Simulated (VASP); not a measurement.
# CrPbO3 (P4/mmm) in VASP: single point with LDA+U

Aim: the single point of CrPbO3 with LDA+U.

All numbers are computed with VASP 6.6.1; they aren't measurements. Logs are shortened: lines on timing, memory, paths and dates and some standing lists are left out, and cuts for length are marked.

### Step 1. The cell of the first run

The structure is tetragonal, space group P4/mmm (No. 123). Conventional cell: a = 3.803 Å, b = 3.803 Å, c = 3.814 Å, α = 90.00°, β = 90.00°, γ = 90.00°. Within 2.5 Å of Cr (site symmetry 4/mmm) lie 6 O at 1.90 to 1.91 Å. Within 3.5 Å of Pb (site symmetry 4/mmm) lie 12 O at 2.69 Å and 8 Cr at 3.30 Å. Within 2.5 Å of O (site symmetry 4/mmm) lie 2 Cr at 1.91 Å. O (site symmetry mmm) has 2 Cr at 1.90 Å within 2.5 Å.

### Step 2. Single point, LDA+U, collinear spin, ferromagnetic start

Contents of INCAR:

```
SYSTEM = CrPbO3
  PREC = Accurate
  ENCUT = 520
  EDIFF = 1E-7
  ISMEAR = 0
  SIGMA = 0.1
  LREAL = .FALSE.
  LASPH = .TRUE.
  NELM = 150
  ALGO = Normal
  ISIF = 2
  LWAVE = .FALSE.
  LCHARG = .FALSE.
  ISPIN = 2
  MAGMOM = 3 3 0 0 0 0 0 0 0 0
  LORBIT = 11
  LMAXMIX = 4
  LDAU = .TRUE.
  LDAUTYPE = 2
  LDAUL = 2 -1 -1
  LDAUU = 3.7 0 0
  LDAUJ = 0 0 0
  LDAUPRINT = 1
  NBANDS = 59
  KPAR = 4
```

Contents of KPOINTS:

```
regular mesh
0
G
  8 8 8
  0 0 0
```

Contents of POSCAR:

```
CrPbO3
1.0
    3.8029628814      3.8029628814      0.0000000000
    0.0000000000      7.6059257628      0.0000000000
    0.0000000000      0.0000000000      3.8135642023
Cr Pb O
2 2 6
Direct
    0.0000000000      0.0000000000      0.0000000000
    0.0000000000      0.5000000000      0.0000000000
    0.5000000000      0.0000000000      0.5000000000
    0.5000000000      0.5000000000      0.5000000000
    0.0000000000      0.0000000000      0.5000000000
    0.0000000000      0.2500000000      0.0000000000
    0.5000000000      0.7500000000      0.0000000000
    0.0000000000      0.5000000000      0.5000000000
    0.0000000000      0.7500000000      0.0000000000
    0.5000000000      0.2500000000      0.0000000000
```

Potentials or basis: VASP PAW LDA potentials, release 64 (Cr_pv, Pb_d, O).

On the command line:

```
$ cat potpaw_LDA.64/Cr_pv/POTCAR potpaw_LDA.64/Pb_d/POTCAR potpaw_LDA.64/O/POTCAR > POTCAR
$ mpirun -np 4 vasp_std > vasp.out
```

OUTCAR:

```text
SYSTEM = CrPbO3
   PREC = Accurate
   ENCUT = 520
   EDIFF = 1E-7
   ISMEAR = 0
   LREAL = .FALSE.
   LASPH = .TRUE.
   NELM = 150
   ISIF = 2
   ISPIN = 2
   LORBIT = 11

 ion  position               nearest neighbor table
   1  0.000  0.000  0.000-   6 1.90   7 1.90   9 1.90  10 1.90   5 1.91   5 1.91   3 3.30   4 3.30
                             4 3.30   3 3.30   4 3.30   3 3.30   3 3.30   4 3.30
   2  0.000  0.500  0.000-   6 1.90   9 1.90  10 1.90   7 1.90   8 1.91   8 1.91   4 3.30   3 3.30
                             3 3.30   3 3.30   4 3.30   4 3.30   3 3.30   4 3.30
   3  0.500  0.000  0.500-   5 2.69   8 2.69   5 2.69   8 2.69   7 2.69   9 2.69  10 2.69   7 2.69
                             9 2.69   6 2.69  10 2.69   6 2.69   1 3.30   2 3.30   1 3.30   2 3.30
   4  0.500  0.500  0.500-   8 2.69   5 2.69   5 2.69   8 2.69   6 2.69   7 2.69  10 2.69   7 2.69
                             6 2.69  10 2.69   9 2.69   9 2.69   1 3.30   2 3.30   2 3.30   1 3.30
   5  0.000  0.000  0.500-   1 1.91   1 1.91   3 2.69   4 2.69   3 2.69   4 2.69
   6  0.000  0.250  0.000-   1 1.90   2 1.90   3 2.69   3 2.69   4 2.69   4 2.69
   7  0.500  0.750  0.000-   2 1.90   1 1.90   4 2.69   3 2.69   4 2.69   3 2.69
   8  0.000  0.500  0.500-   2 1.91   2 1.91   4 2.69   3 2.69   3 2.69   4 2.69
   9  0.000  0.750  0.000-   1 1.90   2 1.90   4 2.69   4 2.69   3 2.69   3 2.69
  10  0.500  0.250  0.000-   1 1.90   2 1.90   4 2.69   3 2.69   4 2.69   3 2.69
[... 7 lines left out ...]
 A1 = (   3.8029628814,  -3.8029628814,   0.0000000000)
 A2 = (   3.8029628814,   3.8029628814,   0.0000000000)
 A3 = (   0.0000000000,   0.0000000000,   3.8135642023)

Analysis of symmetry for initial positions (statically):
=====================================================================
 Subroutine PRICEL returns following result:

  LATTYP: Found a simple tetragonal cell.
 ALAT       =     3.8029628814
 C/A-ratio  =     1.0027876477
[... 12 lines left out ...]
 Subroutine GETGRP returns: Found 16 space group operations
 (whereof 16 operations were pure point group operations)
 out of a pool of 16 trial point group operations.

The static configuration has the point symmetry D_4h.

Analysis of symmetry for dynamics (positions and initial velocities):
=====================================================================
 Subroutine PRICEL returns following result:

  LATTYP: Found a simple tetragonal cell.
 ALAT       =     3.8029628814
 C/A-ratio  =     1.0027876477
[... 12 lines left out ...]
 Subroutine GETGRP returns: Found 16 space group operations
 (whereof 16 operations were pure point group operations)
 out of a pool of 16 trial point group operations.

The dynamic configuration has the point symmetry D_4h.

Analysis of structural, dynamic, and magnetic symmetry:
=====================================================================
 Subroutine PRICEL returns following result:

  LATTYP: Found a simple tetragonal cell.
 ALAT       =     3.8029628814
 C/A-ratio  =     1.0027876477
[... 12 lines left out ...]
 Subroutine GETGRP returns: Found 16 space group operations
 (whereof 16 operations were pure point group operations)
 out of a pool of 16 trial point group operations.

The overall configuration has the point symmetry D_4h.

 Subroutine INISYM returns: Found 16 space group operations
 (whereof 16 operations are pure point group operations),
 and found     2 'primitive' translations

----------------------------------------------------------------------------------------

                                     Primitive cell

  volume of cell :      55.1538

  direct lattice vectors                    reciprocal lattice vectors
     3.802962881  0.000000000  0.000000000     0.262952869  0.000000000  0.000000000
     0.000000000  3.802962881  0.000000000     0.000000000  0.262952869  0.000000000
     0.000000000  0.000000000  3.813564202     0.000000000  0.000000000  0.262221887

  length of vectors
     3.802962881  3.802962881  3.813564202     0.262952869  0.262952869  0.262221887

  position of ions in fractional coordinates (direct lattice)
     0.000000000  0.000000000  0.000000000
     0.500000000  0.500000000  0.500000000
     0.000000000  0.000000000  0.500000000
     0.000000000  0.500000000  0.000000000
[... 142 lines left out ...]
  0.0000  0.0000  0.0000  0.0000  0.2973

 occupancies and eigenvectors

  o =  0.1030  v =  0.0000  0.0000  0.0000  0.0000  0.0000 -0.0000 -0.0014  0.0000 -1.0000  0.0000      0.0000  0.0000  0.0000  0.0000  0.0000  0.0000  0.0000  0.0000  0.0000  0.0000
  o =  0.1030  v =  0.0000  0.0000  0.0000  0.0000  0.0000  0.0000  1.0000  0.0000 -0.0014  0.0000      0.0000  0.0000  0.0000  0.0000  0.0000  0.0000  0.0000  0.0000  0.0000  0.0000
  o =  0.1043  v =  0.0000  0.0000  0.0000  0.0000  0.0000 -1.0000  0.0000 -0.0000  0.0000  0.0000      0.0000  0.0000  0.0000  0.0000  0.0000  0.0000  0.0000  0.0000  0.0000  0.0000
  o =  0.2946  v =  0.0000  0.0000  0.0000  0.0000  0.0000 -0.0000 -0.0000  1.0000  0.0000 -0.0000      0.0000  0.0000  0.0000  0.0000  0.0000  0.0000  0.0000  0.0000  0.0000  0.0000
  o =  0.2973  v =  0.0000  0.0000  0.0000  0.0000  0.0000  0.0000 -0.0000  0.0000  0.0000  1.0000      0.0000  0.0000  0.0000  0.0000  0.0000  0.0000  0.0000  0.0000  0.0000  0.0000
  o =  0.3633  v =  0.0000  0.0000 -1.0000 -0.0000 -0.0000  0.0000  0.0000  0.0000  0.0000  0.0000      0.0000  0.0000  0.0000  0.0000  0.0000  0.0000  0.0000  0.0000  0.0000  0.0000
  o =  0.3665  v =  0.0000  0.0000  0.0000 -0.0000 -1.0000  0.0000  0.0000  0.0000  0.0000  0.0000      0.0000  0.0000  0.0000  0.0000  0.0000  0.0000  0.0000  0.0000  0.0000  0.0000
  o =  0.7962  v =  1.0000  0.0000  0.0000  0.0000  0.0000  0.0000  0.0000  0.0000  0.0000  0.0000      0.0000  0.0000  0.0000  0.0000  0.0000  0.0000  0.0000  0.0000  0.0000  0.0000
  o =  0.8384  v =  0.0000  0.9970  0.0000 -0.0774  0.0000  0.0000  0.0000  0.0000  0.0000  0.0000      0.0000  0.0000  0.0000  0.0000  0.0000  0.0000  0.0000  0.0000  0.0000  0.0000
  o =  0.8384  v =  0.0000 -0.0774  0.0000 -0.9970  0.0000  0.0000  0.0000  0.0000  0.0000  0.0000      0.0000  0.0000  0.0000  0.0000  0.0000  0.0000  0.0000  0.0000  0.0000  0.0000

atom =   2  type =  1  l = 2

 onsite density matrix

spin component  1

  0.7962 -0.0000 -0.0000  0.0000 -0.0000
 -0.0000  0.8384 -0.0000  0.0000 -0.0000
 -0.0000 -0.0000  0.3633 -0.0000 -0.0000
  0.0000  0.0000 -0.0000  0.8384 -0.0000
 -0.0000 -0.0000 -0.0000 -0.0000  0.3665

spin component  2

  0.1043  0.0000 -0.0000 -0.0000  0.0000
  0.0000  0.1030  0.0000 -0.0000  0.0000
 -0.0000  0.0000  0.2946 -0.0000  0.0000
 -0.0000 -0.0000 -0.0000  0.1030  0.0000
  0.0000  0.0000  0.0000  0.0000  0.2973

 occupancies and eigenvectors

  o =  0.1030  v =  0.0000  0.0000  0.0000  0.0000  0.0000 -0.0000  0.9998 -0.0000  0.0176 -0.0000      0.0000  0.0000  0.0000  0.0000  0.0000  0.0000  0.0000  0.0000  0.0000  0.0000
  o =  0.1030  v =  0.0000  0.0000  0.0000  0.0000  0.0000  0.0000 -0.0176 -0.0000  0.9998 -0.0000      0.0000  0.0000  0.0000  0.0000  0.0000  0.0000  0.0000  0.0000  0.0000  0.0000
  o =  0.1043  v =  0.0000  0.0000  0.0000  0.0000  0.0000  1.0000  0.0000 -0.0000 -0.0000  0.0000      0.0000  0.0000  0.0000  0.0000  0.0000  0.0000  0.0000  0.0000  0.0000  0.0000
  o =  0.2946  v =  0.0000  0.0000  0.0000  0.0000  0.0000 -0.0000  0.0000 -1.0000  0.0000  0.0000      0.0000  0.0000  0.0000  0.0000  0.0000  0.0000  0.0000  0.0000  0.0000  0.0000
  o =  0.2973  v =  0.0000  0.0000  0.0000  0.0000  0.0000  0.0000 -0.0000 -0.0000 -0.0000 -1.0000      0.0000  0.0000  0.0000  0.0000  0.0000  0.0000  0.0000  0.0000  0.0000  0.0000
  o =  0.3633  v =  0.0000 -0.0000  1.0000 -0.0000 -0.0000  0.0000  0.0000  0.0000  0.0000  0.0000      0.0000  0.0000  0.0000  0.0000  0.0000  0.0000  0.0000  0.0000  0.0000  0.0000
  o =  0.3665  v =  0.0000 -0.0000 -0.0000 -0.0000 -1.0000  0.0000  0.0000  0.0000  0.0000  0.0000      0.0000  0.0000  0.0000  0.0000  0.0000  0.0000  0.0000  0.0000  0.0000  0.0000
  o =  0.7962  v =  1.0000  0.0000  0.0000  0.0000  0.0000  0.0000  0.0000  0.0000  0.0000  0.0000      0.0000  0.0000  0.0000  0.0000  0.0000  0.0000  0.0000  0.0000  0.0000  0.0000
  o =  0.8384  v =  0.0000 -0.9971 -0.0000 -0.0767  0.0000  0.0000  0.0000  0.0000  0.0000  0.0000      0.0000  0.0000  0.0000  0.0000  0.0000  0.0000  0.0000  0.0000  0.0000  0.0000
  o =  0.8384  v =  0.0000 -0.0767  0.0000  0.9971 -0.0000  0.0000  0.0000  0.0000  0.0000  0.0000      0.0000  0.0000  0.0000  0.0000  0.0000  0.0000  0.0000  0.0000  0.0000  0.0000

 number of electron      87.9999986 magnetization       4.0092802

 Free energy of the ion-electron system (eV)
  ---------------------------------------------------
  ext. energy  EPLUGINS =         0.00000000
  ---------------------------------------------------
  free energy    TOTEN  =       -73.26175374 eV

  energy without entropy =      -73.23827763  energy(sigma->0) =      -73.25001569

 E-fermi :   7.1735     XC(G=0): -12.6566

 val. band max:        7.1674202730   @ k =   0.1250   0.0000   0.5000
 cond. band min:       7.1743869177   @ k =   0.0000   0.0000   0.5000
 fundamental gap:      0.0069666447
 Fermi energy:         7.1734921953

 spin component 1

 k-point     1 :       0.0000    0.0000    0.0000
  band No.  band energies     occupation
      1     -36.9082      1.00000
      2     -36.9082      1.00000
      3     -36.8942      1.00000
      4     -36.8942      1.00000
      5     -36.8534      1.00000
      6     -36.8517      1.00000
[... 2825 lines left out ...]
     55      13.3898      0.00000
     56      13.3898      0.00000

 [... further k-points ...]

 [bands above 56 left out]

------------------------ aborting loop because EDIFF is reached ----------------------------------------

  FORCE on cell =-STRESS in cart. coord.  units (eV):
  Direction    XX          YY          ZZ          XY          YZ          ZX
  --------------------------------------------------------------------------------------
  -------------------------------------------------------------------------------------
  Total        1.0499639      1.0499639      1.3673042      0.0000000      0.0000000      0.0000000
  in kB       15.2503463     15.2503463     19.8595994      0.0000000      0.0000000      0.0000000
  external PRESSURE =      16.7867640 kB  Pullay stress =       0.0000000 kB

 VOLUME and BASIS-vectors are now :
 -----------------------------------------------------------------------------
  energy-cutoff  :      520.00
  volume of cell :      110.31
      direct lattice vectors                 reciprocal lattice vectors
     3.802962881  3.802962881  0.000000000     0.262952869  0.000000000  0.000000000
     0.000000000  7.605925763  0.000000000    -0.131476434  0.131476434  0.000000000
     0.000000000  0.000000000  3.813564202     0.000000000  0.000000000  0.262221887

 POSITION                                       TOTAL-FORCE (eV/Angst)
 -----------------------------------------------------------------------------------
      0.00000      0.00000      0.00000         0.000000     -0.000000      0.000000
      0.00000      3.80296      0.00000        -0.000000      0.000000      0.000000
      1.90148      1.90148      1.90678        -0.000000      0.000000      0.000000
      1.90148      5.70444      1.90678        -0.000000     -0.000000     -0.000000
      0.00000      0.00000      1.90678         0.000000      0.000000      0.000000
      0.00000      1.90148      0.00000        -0.000000      0.000000      0.000000
      1.90148      7.60593      0.00000         0.000000     -0.000000      0.000000
      0.00000      3.80296      1.90678         0.000000     -0.000000      0.000000
      0.00000      5.70444      0.00000         0.000000     -0.000000      0.000000
      1.90148      3.80296      0.00000         0.000000     -0.000000      0.000000
 -----------------------------------------------------------------------------------
    total drift:                                0.000000      0.000000     -0.000000

  FREE ENERGIE OF THE ION-ELECTRON SYSTEM (eV)
  ---------------------------------------------------
  free  energy   TOTEN  =       -73.2617537419 eV

  energy  without entropy=      -73.2382776308  energy(sigma->0) =      -73.25001569

 total charge

# of ion       s       p       d       tot
------------------------------------------
    1        0.349   6.470   4.066  10.885
    2        0.349   6.470   4.066  10.885
    3        1.489   0.412   9.873  11.774
    4        1.489   0.412   9.873  11.774
    5        1.561   3.435   0.000   4.996
    6        1.562   3.435   0.000   4.997
    7        1.562   3.435   0.000   4.997
    8        1.561   3.435   0.000   4.996
    9        1.562   3.435   0.000   4.997
   10        1.562   3.435   0.000   4.997
--------------------------------------------------
tot         13.046  34.376  27.878  75.300

 magnetization (x)

# of ion       s       p       d       tot
------------------------------------------
    1        0.012   0.012   2.297   2.321
    2        0.012   0.012   2.297   2.321
    3       -0.065   0.014  -0.002  -0.053
    4       -0.065   0.014  -0.002  -0.053
    5       -0.003  -0.094   0.000  -0.097
    6       -0.003  -0.104   0.000  -0.107
    7       -0.003  -0.104   0.000  -0.107
    8       -0.003  -0.094   0.000  -0.097
    9       -0.003  -0.104   0.000  -0.107
   10       -0.003  -0.104   0.000  -0.107
--------------------------------------------------
tot         -0.127  -0.549   4.590   3.914
```

It took 6.2 min on 4 MPI ranks of Intel Xeon Platinum 8559C (Emerald Rapids), shared host; peak memory 0.72 GiB.

What came out:

```
Free energy                                           : -73.2618 eV
Pressure                                              : 1.7 GPa
Band gap on the k mesh                                : zero (filled and empty bands overlap)
Net moment                                            : 4.01 μB per cell
Site moments                                          : Cr +2.32; Pb -0.05; O -0.10, -0.11 μB
Valence electrons inside the program's atomic spheres : Cr 10.88; Pb 11.77; O 5.00
```

Stress tensor (GPa, compression positive):
```
1.53 0.00 0.00
0.00 1.53 0.00
0.00 0.00 1.99
```

Levels at points of the mesh, in eV from the Fermi level:
Spin up:
| k point | band 44 | band 45 | band 46 | band 47 | band 48 | band 49 |
| --- | --- | --- | --- | --- | --- | --- |
| (0.00, 0.00, 0.00) | -1.42 | -0.55 | 0.19 | 0.19 | 1.06 | 1.34 |
| (0.50, 0.00, 0.00) | -0.02 | 0.06 | 0.06 | 0.14 | 0.14 | 1.36 |
| (0.00, 0.50, 0.00) | -0.57 | -0.51 | -0.51 | 0.17 | 0.17 | 2.08 |
| (0.00, 0.00, 0.50) | -0.30 | -0.19 | -0.03 | -0.03 | 0.11 | 1.34 |
| (0.50, 0.00, 0.50) | 0.18 | 0.25 | 0.25 | 1.02 | 1.02 | 2.39 |
| (0.00, 0.50, 0.50) | -0.77 | -0.20 | -0.20 | 0.38 | 0.38 | 3.30 |
Spin down:
| k point | band 39 | band 40 | band 41 | band 42 | band 43 | band 44 | band 45 | band 46 |
| --- | --- | --- | --- | --- | --- | --- | --- | --- |
| (0.00, 0.00, 0.00) | -1.57 | -1.54 | -1.35 | -0.73 | 2.12 | 2.18 | 2.18 | 3.10 |
| (0.50, 0.00, 0.00) | -1.46 | -1.46 | 0.03 | 0.03 | 2.18 | 2.18 | 2.83 | 2.83 |
| (0.00, 0.50, 0.00) | -1.58 | -1.58 | -0.86 | -0.86 | 2.96 | 2.96 | 3.04 | 3.04 |
| (0.00, 0.00, 0.50) | -0.80 | -0.76 | -0.76 | 0.00 | 2.11 | 2.83 | 3.10 | 3.70 |
| (0.50, 0.00, 0.50) | -1.29 | -1.29 | -0.69 | -0.69 | 3.68 | 3.68 | 3.73 | 3.73 |
| (0.00, 0.50, 0.50) | -1.53 | -1.53 | -1.22 | -1.22 | 3.05 | 3.05 | 3.64 | 3.64 |

Eigenvalues of the final occupation matrices:
```tsv
site	spin	trace	eigenvalues
site 1 d	1	3.20	0.36 0.37 0.80 0.84 0.84
site 1 d	2	0.90	0.10 0.10 0.10 0.29 0.30
site 2 d	1	3.20	0.36 0.37 0.80 0.84 0.84
site 2 d	2	0.90	0.10 0.10 0.10 0.29 0.30
```

Caveat: spin-orbit coupling is left out, which moves the levels of the heavy elements; only a ferromagnetic start was run, and an antiferromagnetic order may lie lower in energy.
